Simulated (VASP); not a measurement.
## A slab model of the (0 0 1) face of NbAs

Wanted: how the (0 0 1) face of NbAs relaxes, and what it costs to take an electron out. The start is a cell from a database of measured crystal structures.

Calculated with VASP 6.6.1; PBE with D3(BJ); plane waves and PAW (Nb_pv, As), in the first sound run; inputs show where later runs differ.

Report form: the programs' logs are mostly left out.

### Step 1. The structure

Symmetry: I4_1md, No. 109, tetragonal system. Conventional cell: a = 3.452 Å, b = 3.452 Å, c = 11.680 Å, α = 90.00°, β = 90.00°, γ = 90.00°. Nearest to Nb lie 6 As at 2.60 to 2.63 Å. Nearest to As lie 6 Nb at 2.60 to 2.63 Å. Farther neighbours are not listed.

### Step 2. The bulk reference

The surface energy counts from the bulk crystal, run with the slab's cutoff and functional on a dense mesh.

INCAR reads:

```
SYSTEM = NbAs
PREC = Normal
ENCUT = 300
EDIFF = 1E-05
NELM = 120
ISMEAR = 0
SIGMA = 0.05
LREAL = .FALSE.
ALGO = Fast
GGA = PE
IVDW = 12
NBANDS = 22
LASPH = .TRUE.
LORBIT = 11
LWAVE = .FALSE.
LCHARG = .FALSE.
KPAR = 2
```

POSCAR reads:

```
NbAs
1.0
   -1.7258500000      1.7258500000      5.8400000000
    1.7258500000     -1.7258500000      5.8400000000
    1.7258500000      1.7258500000     -5.8400000000
Nb As
2 2
Direct
    0.5000000000      0.0000000000      0.5000000000
    0.7500000000      0.7500000000      0.0000000000
    0.9160000000      0.4160000000      0.5000000000
    0.1660000000      0.1660000000      0.0000000000
```

KPOINTS reads:

```
Automatic mesh
0
Gamma
17 17 17
0 0 0
```

The projector-augmented-wave data sets are Nb_pv and As (PBE family, release 64).

The run is started by

```bash
> mpirun -np 2 vasp_std
```

It took 2 min on 2 MPI ranks of AMD EPYC 9R45, shared host; peak memory 0.67 GiB; 3.7 min of CPU time.

Numbers from this step:

| Property | Result |
| --- | --- |
| electronic cycles | 15 |
| electrons | 32 |
| free energy (TOTEN) | -34.73 eV |
| energy at zero smearing | -34.73 eV |
| Fermi energy | 6.415 eV |
| metallic | yes |

Force by atom:

```csv
atom,x (eV/Å),y (eV/Å),z (eV/Å),size
Nb1,0.000,0.000,-0.306,0.306
Nb2,0.000,0.000,-0.306,0.306
As3,0.000,0.000,0.306,0.306
As4,0.000,0.000,0.306,0.306
```

Energy at zero smearing: -34.73032 eV.

The run ends at a pressure of -1.81 GPa, with forces up to 0.31 eV/Å.

### Step 3. Surface relaxation

This step: PBE with D3(BJ); plane waves and PAW (As, Nb_pv) (VASP 6.6.1).

System of this step: NbAs. The cell holds 8 atoms: 4 As and 4 Nb. Its edges and angles: a = 3.452 Å, b = 3.452 Å, c = 24.741 Å, α = 90.0°, β = 90.0°, γ = 90.0°. It derives from NbAs. the (0 0 1) slab of NbAs, cut from the database cell. Vacuum lies along c.

The free atoms relax, while those held by selective dynamics keep their cut positions.

Edit INCAR of step 2 so:

```diff
@@ -11,3 +11,3 @@
 IVDW = 12
-NBANDS = 22
+NBANDS = 40
 LASPH = .TRUE.
@@ -17 +17,10 @@
 KPAR = 2
+IBRION = 2
+NSW = 40
+ISIF = 2
+EDIFFG = -0.03
+POTIM = 0.4
+MAXMIX = 40
+IDIPOL = 3
+LDIPOL = .TRUE.
+DIPOL = 0.5 0.5 0.5
```

POSCAR reads:

```
NbAs
1.0
    3.4517000000      0.0000000000      0.0000000000
    0.0000000000      3.4517000000      0.0000000000
    0.0000000000      0.0000000000     24.7411200000
As Nb
4 4
Selective dynamics
Direct
    0.0000000000      0.0000000000      0.3031390700  F F F
    0.5000000000      0.0000000000      0.4211612100  F F F
    0.5000000000      0.5000000000      0.5391833500  T T T
    0.0000000000      0.5000000000      0.6572054900  T T T
    0.5000000000      0.5000000000      0.3427945100  F F F
    0.0000000000      0.5000000000      0.4608166500  F F F
    0.0000000000      0.0000000000      0.5788387900  T T T
    0.5000000000      0.0000000000      0.6968609300  T T T
```

KPOINTS reads:

```
Automatic mesh
0
Gamma
8 8 1
0 0 0
```

PAW data sets: As and Nb_pv (PBE family, release 64).

The run is started by

```bash
> mpirun -np 2 vasp_std
```

The job ended after 4.3 min (2 MPI ranks; peak memory 0.45 GiB).

The run keeps the 4 symmetry operations of its start, so it cannot find a distortion of lower symmetry.

Relaxation path:

```csv
step,energy less that of the first step (eV),largest force (eV/Å)
1,0.0000,0.9821
2,-0.0497,0.5301
3,-0.0635,0.2454
4,-0.0638,0.2515
5,-0.0688,0.1283
6,-0.0700,0.0744
7,-0.0700,0.1122
8,-0.0711,0.0617
9,-0.0712,0.0475
10,-0.0712,0.0920
11,-0.0720,0.0646
12,-0.0733,0.0267
```

The atoms that moved most (Å):

```csv
atom,dx,dy,dz,length
Nb8,0.000,0.000,-0.124,0.124
As4,0.000,0.000,0.033,0.033
As3,0.000,0.000,0.010,0.010
Nb7,0.000,0.000,-0.009,0.009
```

Final coordinates:

```xyz
8
Lattice="3.4517 0.0000 0.0000 0.0000 3.4517 0.0000 0.0000 0.0000 24.7411" Properties=species:S:1:pos:R:3
As    0.0000    0.0000    7.5000
As    1.7259    0.0000   10.4200
As    1.7259    1.7259   13.3500
As    0.0000    1.7259   16.2928
Nb    1.7259    1.7259    8.4811
Nb    0.0000    1.7259   11.4011
Nb    0.0000    0.0000   14.3118
Nb    1.7259    0.0000   17.1171
```

Numbers from this step:

| Quantity | Value |
| --- | --- |
| electronic cycles | 134 |
| electrons | 64 |
| free energy (TOTEN) | -65.5783 eV |
| energy at zero smearing | -65.5742 eV |
| Fermi energy | 0.6757 eV |
| dipole moment | 0, 0, -0.06955 e·Å |

The run ended after 12 ionic steps, 0.073 eV below its first step, once the forces on the free atoms met EDIFFG = -0.03.

VASP counts the dipole in electrons times Å, so a positive number points the physical dipole along −c.

### Step 4. Potential and states of the slab

A static run writes the electrostatic potential without exchange and correlation (LVHAR), which is flat in the vacuum and gives the level to count from. The dipole correction cancels the field that unlike faces would set up across the vacuum.

INCAR reads:

```
SYSTEM = NbAs
PREC = Normal
ENCUT = 300
EDIFF = 1E-06
NELM = 120
ISMEAR = 0
SIGMA = 0.05
LREAL = .FALSE.
ALGO = Fast
GGA = PE
IVDW = 12
NBANDS = 52
LASPH = .TRUE.
LORBIT = 11
LWAVE = .TRUE.
LCHARG = .TRUE.
IDIPOL = 3
LDIPOL = .TRUE.
DIPOL = 0.5 0.5 0.5
LVHAR = .TRUE.
LVACPOTAV = .TRUE.
LELF = .TRUE.
NEDOS = 1500
```

POSCAR reads:

```
NbAs
1.0
    3.4517000000      0.0000000000      0.0000000000
    0.0000000000      3.4517000000      0.0000000000
    0.0000000000      0.0000000000     24.7411200000
As Nb
4 4
Direct
    0.0000000000      0.0000000000      0.3031390700
    0.5000000000      0.0000000000      0.4211612100
    0.5000000000      0.5000000000      0.5395885893
    0.0000000000      0.5000000000      0.6585313029
    0.5000000000      0.5000000000      0.3427945100
    0.0000000000      0.5000000000      0.4608166500
    0.0000000000      0.0000000000      0.5784624301
    0.5000000000      0.0000000000      0.6918463089
```

KPOINTS is that of step 3.

The run is started by

```bash
> mpirun -np 2 vasp_std
```

The job ended after 84 s (2 MPI ranks; peak memory 0.37 GiB).

Numbers from this step:

| Property | Result |
| --- | --- |
| electronic cycles | 36 |
| Fermi energy | 0.6724 eV |
| DOS at the Fermi level | 6.559 states/eV/cell |
| dipole moment | 0, 0, -0.07007 e·Å |
| vacuum levels | 4.598, 5.665 eV |
| work functions of the upper and lower face | 3.926, 4.993 eV |

The density of states has structure finer than the step of the table below, so its rows give means over 1 eV, whole bins alone (the curve runs from -12.0 to 7.95 eV). Peaks (eV: height): total -2.6: 9.54, -0.9: 10.5, 2.5: 11.7, 3.7: 9.86; As s -11.5: 1.87, -11.0: 4.54, -10.8: 4.83, -10.0: 2.70; As p -5.1: 1.72, -4.6: 1.81, -3.3: 2.19, -2.6: 2.57; Nb s -5.5: 0.659, -5.2: 0.530, 5.4: 0.590, 6.8: 0.702; Nb p -3.6: 0.396, -3.3: 0.431, -2.6: 0.488, -0.9: 0.375.

Means over bins of 0.086 eV. The density of states by energy, zero at the Fermi level; means over each step; values in states/eV/cell:

```csv
energy (eV),total,As s,As p,Nb s,Nb p,Nb d
-11,4.72,2.75,0.0161,0.107,0.183,0.307
-10,1.63,0.978,0.00679,0.0137,0.0458,0.101
-9,0,0,0,0,0,0
-8,0,0,0,0,0,0
-7,0,0,0,0,0,0
-6,0.940,0.0110,0.231,0.140,0.0312,0.128
-5,4.56,0.0444,1.15,0.343,0.180,0.965
-4,4.50,0.0658,1.16,0.211,0.225,1.06
-3,6.97,0.0439,1.81,0.119,0.346,2.20
-2,5.02,0.0107,1.15,0.0321,0.176,2.06
-1,6.67,0.0279,0.670,0.0805,0.203,3.59
0,5.52,0.0193,0.378,0.0482,0.146,3.25
1,5.32,0.0247,0.216,0.0524,0.0874,3.74
2,6.87,0.0991,0.378,0.114,0.118,4.93
3,6.98,0.202,0.582,0.170,0.171,4.49
4,6.59,0.311,0.773,0.183,0.222,3.15
5,5.01,0.0899,0.757,0.183,0.188,1.69
6,4.19,0.0378,0.513,0.255,0.136,1.12
7,2.49,0.0519,0.181,0.277,0.138,0.353
```

The planar average of the electrostatic potential oscillates, so the rows of the table below give means over windows of 2.98 Å about each position, cut where the curve ends. Its maxima inside the range that stand out by 2 % of the span (Å: eV): 2.9: 4.99, 9.5: -1.18, 12.4: -1.11, 15.3: -0.967. Its minima: 7.8: -11.3, 10.8: -11.5, 13.7: -11.6, 16.6: -12.5.

Zero at the Fermi level. Planar average of the electrostatic potential against height; means over each step:

height (Å), planar average of the electrostatic potential (eV) and a bar from the least value:
```
     1.49        5.0 ##############################
     4.47        4.9 ##############################
     7.45       -4.7 #####
    10.43       -6.2 #
    13.41       -6.2 #
    16.39       -6.4 
    19.37        2.9 ########################
    22.35        3.9 ###########################
```

Density of states in the PAW spheres, an atom over height of the layer and energy from the Fermi level.

Ten even steps from '0' (0.00 states/eV) to '9' (2.34 states/eV), each cell a mean:
```
01010106
01020209
13030306
14050504
13030403
02010101
13121100
13232312
13232322
12121322
12111111
11111111
01111111
01111111
00121211
00111111
00000000
00000000
00000000
00000000
00000000
00000000
```
Columns: height of the layer (Å) from 7.5 to 17.1 (not evenly spaced); rows upwards: energy from the Fermi level (eV) from -7.9 to 0.5.

Force by atom:

```csv
atom,x (eV/Å),y (eV/Å),z (eV/Å),size
As1,0.000,0.000,-0.073,0.073
As2,0.000,0.000,0.288,0.288
As3,0.000,0.000,0.006,0.006
As4,0.000,0.000,-0.024,0.024
Nb5,0.000,0.000,-0.142,0.142
Nb6,0.000,0.000,-0.018,0.018
Nb7,0.000,0.000,-0.007,0.007
Nb8,0.000,0.000,-0.028,0.028
```

Electrostatic potential energy in the ca plane at fractional y = 0.000, with atoms of As and Nb within 0.2 Å of it. With pseudopotentials it is smooth inside the atoms' cores, unlike the true potential.

Ten even steps from '0' (-42 eV) to '9' (6 eV), each cell a mean:
```
99999999999999999950210699999999999976444578
99999999999999999984115899987789999987555678
99999999999999999998778999841148999998777889
99999999999999999999999998602106899999889999
99999999999999999999999998504405899999999999
99999999999999999999888998710017999998888899
99999999999999999987557899875578999987666789
99999999999999999971002799998889999986545678
99999999999999999850440589999999999976434568
```
Columns run along c (16.0 Å, from fractional 0.00 to 0.65 of the cell; values clipped at the 3rd and 97th percentile), rows up along a (3.5 Å). Atoms in or near the plane, at fractional coordinates: As at (0.30, 0.00), As at (0.42, 0.50), Nb at (0.58, 0.00).

Valence density in the ca plane at fractional y = 0.000, with atoms of As and Nb within 0.2 Å of it. It is the smooth field of the valence electrons, not physical close to the nuclei.

Ten steps, logarithmic in the rise over the least value, from '0' (-0.1 e/Å³) to '9' (4.5 e/Å³), each cell a mean:
```
22222222222222223455435543334444433447999854
22222222222222222345555543445554433345787644
22222222222222222334555444455555433334555444
22222222222222222233444444553455433334444444
22222222222222222233344444550155433334444334
22222222222222222234444444555555433334444444
22222222222222222345555444455554433344666544
22222222222222223355555543344444433346898754
22222222222222223455105543333444433457999864
```
Columns run along c (16.0 Å, from fractional 0.00 to 0.65 of the cell), rows up along a (3.5 Å). Atoms in or near the plane, at fractional coordinates: As at (0.30, 0.00), As at (0.42, 0.50), Nb at (0.58, 0.00).

ELF in the ca plane at fractional y = 0.000, with atoms of As and Nb within 0.2 Å of it. It is the smooth field of the valence electrons, not physical close to the nuclei.

Ten even steps from '0' (0.00) to '9' (0.89), each cell a mean:
```
00000000000000247999767752113455444423310332
00000000000000136899988752357887533322333433
00000000000000012467887644678898621111222235
00000000010000000123444446886578620012222345
00000000000000000012333346886478620012333455
00000000000000001346666545787788621111222245
00000000000000124789988743467898532211233334
00000000000000247899878752135666444323422432
00000000000001258999656752001334445534300232
```
Columns run along c (16.0 Å, from fractional 0.00 to 0.65 of the cell), rows up along a (3.5 Å). Atoms in or near the plane, at fractional coordinates: As at (0.30, 0.00), As at (0.42, 0.50), Nb at (0.58, 0.00).

The map of layer states is cut here 0.5 eV above the Fermi level, so it leaves out the states above that.

The vacuum level lies 3.93 eV above the Fermi level at the upper face; the two faces differ by 1.07 eV, the step that the slab's dipole of -0.070 e·Å makes.

VASP counts the dipole in electrons times Å, so a positive number points the physical dipole along −c.

The program found no field-free point at its default tolerance, but its printed level agrees with the flat part of the planar average.

On this mesh the fine structure of the density of states is sampling noise, and high empty states may be cut by the number of bands.

### Step 5. Tunnelling image, filled states within 0.5 eV

A partial density over this window, at constant height above the top atom, is the Tersoff-Hamann picture of a tunnelling image.

INCAR reads:

```
SYSTEM = NbAs
PREC = Normal
ENCUT = 300
EDIFF = 1E-05
NELM = 120
ISMEAR = 0
SIGMA = 0.05
LREAL = .FALSE.
ALGO = Fast
GGA = PE
IVDW = 12
NBANDS = 52
LASPH = .TRUE.
LWAVE = .FALSE.
LCHARG = .FALSE.
ISTART = 1
LPARD = .TRUE.
NBMOD = -3
EINT = -0.5 0
LSEPB = .FALSE.
LSEPK = .FALSE.
```

POSCAR is that of step 4.

KPOINTS is that of step 4.

The run starts from files that an earlier step left in the folder.

The run is started by

```bash
> mpirun -np 2 vasp_std
```

Run time: 1.4 s. Hardware: 2 MPI ranks.

Local density of states in the window along a and b. Constant height, 2.5 Å above the top atom.

Values in units of 1e-3 e/Å³, 12 rows by 16 columns, each cell a mean:
```
3.0 3.0 3.0 3.0 3.0 3.0 3.0 3.0 3.0 3.0 3.0 3.0 3.0 3.0 3.0 3.0
2.9 2.9 2.9 3.0 3.0 3.1 3.1 3.1 3.1 3.1 3.1 3.0 3.0 2.9 2.9 2.9
2.7 2.7 2.8 2.9 3.0 3.1 3.2 3.2 3.2 3.2 3.1 3.0 2.9 2.8 2.8 2.7
2.5 2.6 2.6 2.8 2.9 3.1 3.2 3.3 3.3 3.3 3.1 3.0 2.8 2.7 2.6 2.5
2.4 2.4 2.5 2.7 2.9 3.1 3.2 3.3 3.4 3.3 3.2 3.0 2.8 2.6 2.5 2.4
2.3 2.4 2.5 2.7 2.9 3.1 3.2 3.4 3.4 3.3 3.2 3.0 2.8 2.6 2.4 2.3
2.3 2.4 2.5 2.7 2.9 3.1 3.2 3.4 3.4 3.3 3.2 3.0 2.8 2.6 2.4 2.3
2.4 2.5 2.6 2.7 2.9 3.1 3.2 3.3 3.3 3.3 3.2 3.0 2.8 2.6 2.5 2.4
2.6 2.6 2.7 2.8 2.9 3.1 3.2 3.3 3.3 3.2 3.1 3.0 2.9 2.7 2.7 2.6
2.8 2.8 2.8 2.9 3.0 3.1 3.1 3.2 3.2 3.2 3.1 3.0 3.0 2.9 2.8 2.8
2.9 2.9 3.0 3.0 3.0 3.1 3.1 3.1 3.1 3.1 3.1 3.0 3.0 3.0 3.0 2.9
3.0 3.0 3.0 3.0 3.0 3.0 3.0 3.0 3.0 3.0 3.0 3.0 3.0 3.0 3.0 3.0
```
Columns: along a (fractional) from 0 to 0.969; rows upwards: along b (fractional) from 0 to 0.969.

Partial charge density in the ca plane at fractional y = 0.000, with atoms of As and Nb within 0.2 Å of it. It is the smooth field of the valence electrons, not physical close to the nuclei.

Ten even steps from '0' (-1.76 × 1e-2 Å⁻³) to '9' (9.84 × 1e-2 Å⁻³), each cell a mean:
```
11111111111111112466213321111122333334697532
11111111111111112344333321112222222223576433
11111111111111111222222221122222222222333323
11111111111111111111122222221122111111222223
11111111111111111111112222221122111111222222
11111111111111111122222222222222211112222223
11111111111111111233323221122222222222454333
11111111111111112355323321111222233333687532
11111111111111112475003321111122333334698532
```
Columns run along c (16.0 Å, from fractional 0.00 to 0.65 of the cell), rows up along a (3.5 Å). Atoms in or near the plane, at fractional coordinates: As at (0.30, 0.00), As at (0.42, 0.50), Nb at (0.58, 0.00).

Shared out to the nearest atoms, the partial charge density (by size) has 77 % on Nb; its largest share on one atom is 39 % (Nb8), and it takes 5 of the 8 atoms to pass 80 %.

Between its 5th and 95th percentile the partial density varies by a factor of 1.4, which sets the contrast of the image.

### Step 6. Tunnelling image, empty states within 0.5 eV

Edit INCAR of step 5 so:

```diff
@@ -18,3 +18,3 @@
 NBMOD = -3
-EINT = -0.5 0
+EINT = 0 0.5
 LSEPB = .FALSE.
```

POSCAR is that of step 5.

KPOINTS is that of step 5.

The run starts from files that an earlier step left in the folder.

The run is started by

```bash
> mpirun -np 2 vasp_std
```

The job ended after 1.4 s (2 MPI ranks; 1.6 s of CPU time).

Local density of states in the window along a and b. Constant height, 2.5 Å above the top atom.

Ten even steps from '0' (2.10 × 1e-3 e/Å³) to '9' (4.51 × 1e-3 e/Å³), each cell a mean:
```
22333445567788999998877655443332
22233445567788999998877655443322
22223345567789999999877655433222
22223344567789999999877654433222
11122334567789999999877654332211
11112234566789999999876654322111
00112234556789999999876554322110
00011233456788999998876543321100
00011223456788999998876543221100
00001223456788999998876543221000
00001223456788999998876543221000
00001223456788999998876543221000
00001223456788999998876543221000
00011233456788999998876543321100
00111234456789999999876544321110
11112234566789999999876654322111
11122334567789999999877654332211
12222344567789999999877654432222
22223345567789999999877655433222
22233345567789999999877655433322
22333445567788999998877655443332
22333445567788999998877655443332
```
Columns: along a (fractional) from 0 to 0.969; rows upwards: along b (fractional) from 0 to 0.969.

Partial charge density in the ca plane at fractional y = 0.000, with atoms of As and Nb within 0.2 Å of it. It is the smooth field of the valence electrons, not physical close to the nuclei.

Values in units of 1e-2 Å⁻³, 5 rows by 16 columns, each cell a mean:
```
0.0 0.0 0.0 0.0 0.0 0.2 2.1 0.9 1.3 0.2 0.1 0.2 0.2 1.0 3.4 0.9
0.0 0.0 0.0 0.0 0.0 0.1 0.5 0.4 0.6 0.2 0.3 0.4 0.1 0.4 0.8 0.7
0.0 0.0 0.0 0.0 0.0 0.0 0.2 0.1 0.5 0.3 0.1 0.4 0.1 0.1 0.2 0.4
0.0 0.0 0.0 0.0 0.0 0.1 0.9 0.6 0.7 0.2 0.3 0.3 0.1 0.6 1.3 0.9
0.0 0.0 0.0 0.0 0.0 0.2 2.6 0.6 1.5 0.2 0.1 0.2 0.2 1.0 4.1 0.7
```
Columns run along c (16.0 Å, from fractional 0.00 to 0.65 of the cell), rows up along a (3.5 Å). Atoms in or near the plane, at fractional coordinates: As at (0.30, 0.00), As at (0.42, 0.50), Nb at (0.58, 0.00).

Shared out to the nearest atoms, the partial charge density (by size) has 79 % on Nb; its largest share on one atom is 51 % (Nb8), and it takes 5 of the 8 atoms to pass 80 %.

Between its 5th and 95th percentile the partial density varies by a factor of 2.0, which sets the contrast of the image.

### Step 7. The slab in a field, field -0.1

A field across the slab, with the atoms held, gives the electronic response: the dipole changes linearly with the field, and the energy has a linear term from the slab's own dipole and a quadratic one from its polarisability.

INCAR reads:

```
SYSTEM = NbAs
PREC = Normal
ENCUT = 300
EDIFF = 1E-06
NELM = 120
ISMEAR = 0
SIGMA = 0.05
LREAL = .FALSE.
ALGO = Fast
GGA = PE
IVDW = 12
NBANDS = 40
LASPH = .TRUE.
LORBIT = 11
LWAVE = .FALSE.
LCHARG = .FALSE.
KPAR = 2
IDIPOL = 3
LDIPOL = .TRUE.
DIPOL = 0.5 0.5 0.5
EFIELD = -0.1
LVHAR = .TRUE.
```

POSCAR is that of step 6.

KPOINTS is that of step 6.

The run is started by

```bash
> mpirun -np 2 vasp_std
```

Wall time 68 s (2 MPI ranks); peak memory 0.43 GiB.

Numbers from this step:

- electronic cycles: 37
- free energy (TOTEN): -65.5897 eV
- energy at zero smearing: -65.5857 eV
- Fermi energy: 0.697 eV
- dipole moment: 0, 0, -0.1587 e·Å

Zero at the Fermi level. Planar average of the electrostatic potential against height:

```csv
height (Å),planar average of the electrostatic potential (eV)
0.0,4.41
0.5,4.43
1.0,4.48
1.5,4.53
2.0,4.58
2.5,4.63
3.0,4.68
3.5,4.73
4.0,4.77
4.5,4.82
5.0,4.83
5.5,4.75
6.0,4.28
6.5,2.37
7.0,-4.86
7.5,-9.66
8.0,-10.7
8.5,-6.12
9.0,-3.16
9.5,-1.18
10.0,-6.48
10.5,-10.3
11.0,-10.3
11.5,-5.86
12.0,-2.73
12.5,-1.36
13.0,-7.22
13.5,-10.9
14.0,-9.60
14.5,-5.41
15.0,-2.20
15.5,-1.78
16.0,-8.38
16.5,-12.2
17.0,-9.28
17.5,-4.63
18.0,-0.967
18.5,2.04
19.0,3.24
19.5,3.70
20.0,3.89
20.5,3.99
21.0,4.06
21.5,4.11
22.0,4.17
22.5,4.22
23.0,4.27
23.5,4.32
24.0,4.37
24.5,4.41
```

[end of part 1 of 2]

[Lines on the potential files, build, host, timing and source positions are cut from VASP's logs without a mark.]

[Logs are printed without paths, hosts, clocks, repeated set-up lines and the standing remarks that a program may print on its own settings, such as how far it seeks lower states.]

[Hosts, paths, dates, database ids (printed as entryN), source tags and the programs' standing remarks are cut or masked in the printed files.]

[Runs that stopped without an error message from VASP are left out.]

[In band tables of VASP the shares of atoms and orbitals are scaled to a sum of 1 inside the atoms' spheres.]
